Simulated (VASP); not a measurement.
# Ge: molecular dynamics with a thermostat

Ge, Fd-3m (no. 227), 8 atoms in the cell. PBE, molecular dynamics; PAW potentials Ge (PBE set).

Ensemble: NVT; Temperature set (K): 600.

## Input

INCAR:
```
ALGO = Normal ; ANDERSEN_PROB = 0.05
EDIFF = 1E-5 ; ENCUT = 200
GGA = PE ; IBRION = 0
ISIF = 2 ; ISMEAR = 0
ISYM = 0 ; KPAR = 2
LASPH = True ; LCHARG = False
LREAL = Auto ; LWAVE = False
MDALGO = 1 ; NELM = 60
NELMIN = 4 ; NSW = 80
POTIM = 3.0 ; PREC = Normal
RANDOM_SEED = 731198 0 0 ; SIGMA = 0.05
TEBEG = 600 ; TEEND = 600
```

KPOINTS:
```
k-points
0
Monkhorst-Pack
  2 2 2
```

POSCAR:
```
Ge
1.0
    5.6578200000      0.0000000000      0.0000000000
    0.0000000000      5.6578200000      0.0000000000
    0.0000000000      0.0000000000      5.6578200000
Ge
8
Direct
    0.2500000000      0.2500000000      0.2500000000
    0.5000000000      0.0000000000      0.5000000000
    0.2500000000      0.7500000000      0.7500000000
    0.5000000000      0.5000000000      0.0000000000
    0.7500000000      0.2500000000      0.7500000000
    0.0000000000      0.0000000000      0.0000000000
    0.7500000000      0.7500000000      0.2500000000
    0.0000000000      0.5000000000      0.5000000000
```

Commands:
```
cat potpaw_PBE.64/Ge/POTCAR > POTCAR
mpirun -np 2 vasp_std > vasp.out
```

## Result

- Mean temperature (K): 428
- Rise of the mean potential energy above the start (meV/atom): 48.3
- Electronic steps per ionic step after the first: 4.0

Course of the run:

| Time (fs) | Temperature (K) | Potential energy less the first (meV/atom) |
|---|---|---|
| 3 | 600 | 0.0 |
| 21 | 206 | 32.5 |
| 39 | 99 | 44.7 |
| 57 | 374 | 15.9 |
| 75 | 432 | 36.1 |
| 93 | 196 | 65.0 |
| 111 | 577 | 32.3 |
| 132 | 455 | 46.4 |
| 150 | 272 | 69.1 |
| 168 | 504 | 83.5 |
| 186 | 458 | 88.7 |
| 204 | 687 | 62.8 |
| 222 | 669 | 32.8 |
| 240 | 371 | 61.0 |

REPORT:
```
MDALGO =   1
         ANDERSEN_PROB =  0.05000000
               SCALING =       0
                 CNEXP =     9.000   14.000
           RANDOM_SEED =            731198                0                0

   original number of atomic DOF:         21
   number of independent constraints:      0
   number of active DOF:                  21

========================================
         MD step No.       1
========================================

  Atomic velocities initialized by STEP_tb

  >Energies
                    E_tot             E_pot             E_kin               EPS                ES
   e_b>   -0.34316202E+02   -0.34859098E+02    0.54289562E+00    0.00000000E+00    0.00000000E+00

  >Temperature
               T_sim     T_inst
   tmprt>    600.000    600.000

  >Thermostat, num. of collisions:                0

           RANDOM_SEED =            731198              102                0

[... steps left out ...]

========================================
         MD step No.      80
========================================

  >Energies
                    E_tot             E_pot             E_kin               EPS                ES
   e_b>   -0.34035508E+02   -0.34371439E+02    0.33593091E+00    0.00000000E+00    0.00000000E+00

  >Temperature
               T_sim     T_inst
   tmprt>    600.000    371.266

  >Thermostat, num. of collisions:                2

           RANDOM_SEED =            731198             5000                0
```

OSZICAR:
```
N       E                     dE             d eps       ncg     rms          rms(c)
DAV:   1     0.617524261616E+02    0.61752E+02   -0.67771E+03   168   0.585E+02
DAV:   2    -0.302652239985E+02   -0.92018E+02   -0.86606E+02   230   0.123E+02
DAV:   3    -0.351879176602E+02   -0.49227E+01   -0.48494E+01   198   0.312E+01
DAV:   4    -0.352566761682E+02   -0.68759E-01   -0.68645E-01   196   0.355E+00
DAV:   5    -0.352587051556E+02   -0.20290E-02   -0.20288E-02   214   0.437E-01    0.643E+00
DAV:   6    -0.349838552080E+02    0.27485E+00   -0.13644E-01   203   0.169E+00    0.397E+00
DAV:   7    -0.348517851060E+02    0.13207E+00   -0.31746E-01   168   0.273E+00    0.272E-01
DAV:   8    -0.348579686796E+02   -0.61836E-02   -0.12638E-02   198   0.513E-01    0.705E-02
DAV:   9    -0.348590091874E+02   -0.10405E-02   -0.11584E-03   203   0.185E-01    0.466E-02
DAV:  10    -0.348590950042E+02   -0.85817E-04   -0.14801E-04   198   0.654E-02    0.392E-03
DAV:  11    -0.348590975068E+02   -0.25026E-05   -0.21091E-06   124   0.721E-03
      1 T=   600. E= -.34316202E+02 F= -.34859098E+02 E0= -.34859098E+02  EK= 0.54290E+00 SP= 0.00E+00 SK= 0.00E+00
[... left out ...]
     77 T=   591. E= -.34000852E+02 F= -.34535701E+02 E0= -.34535701E+02  EK= 0.53485E+00 SP= 0.00E+00 SK= 0.00E+00
     79 T=   472. E= -.33999984E+02 F= -.34427493E+02 E0= -.34427493E+02  EK= 0.42751E+00 SP= 0.00E+00 SK= 0.00E+00
[... last step whole ...]
       N       E                     dE             d eps       ncg     rms          rms(c)
DAV:   1    -0.343714137393E+02    0.56080E-01   -0.21497E-04   248   0.110E+00    0.743E-03
DAV:   2    -0.343714397795E+02   -0.26040E-04   -0.24137E-04   203   0.691E-02    0.416E-03
DAV:   3    -0.343714396028E+02    0.17668E-06   -0.23940E-06   144   0.797E-03    0.271E-03
DAV:   4    -0.343714393147E+02    0.28812E-06   -0.10014E-06   129   0.483E-03
     80 T=   371. E= -.34035508E+02 F= -.34371439E+02 E0= -.34371439E+02  EK= 0.33593E+00 SP= 0.00E+00 SK= 0.00E+00
```

Limits: 240 fs of 8 atoms are too short for converged averages.

VASP 6.6.1 took 211 s on 2 cores (Intel Xeon Platinum 8488C (Sapphire Rapids)), a shared host.
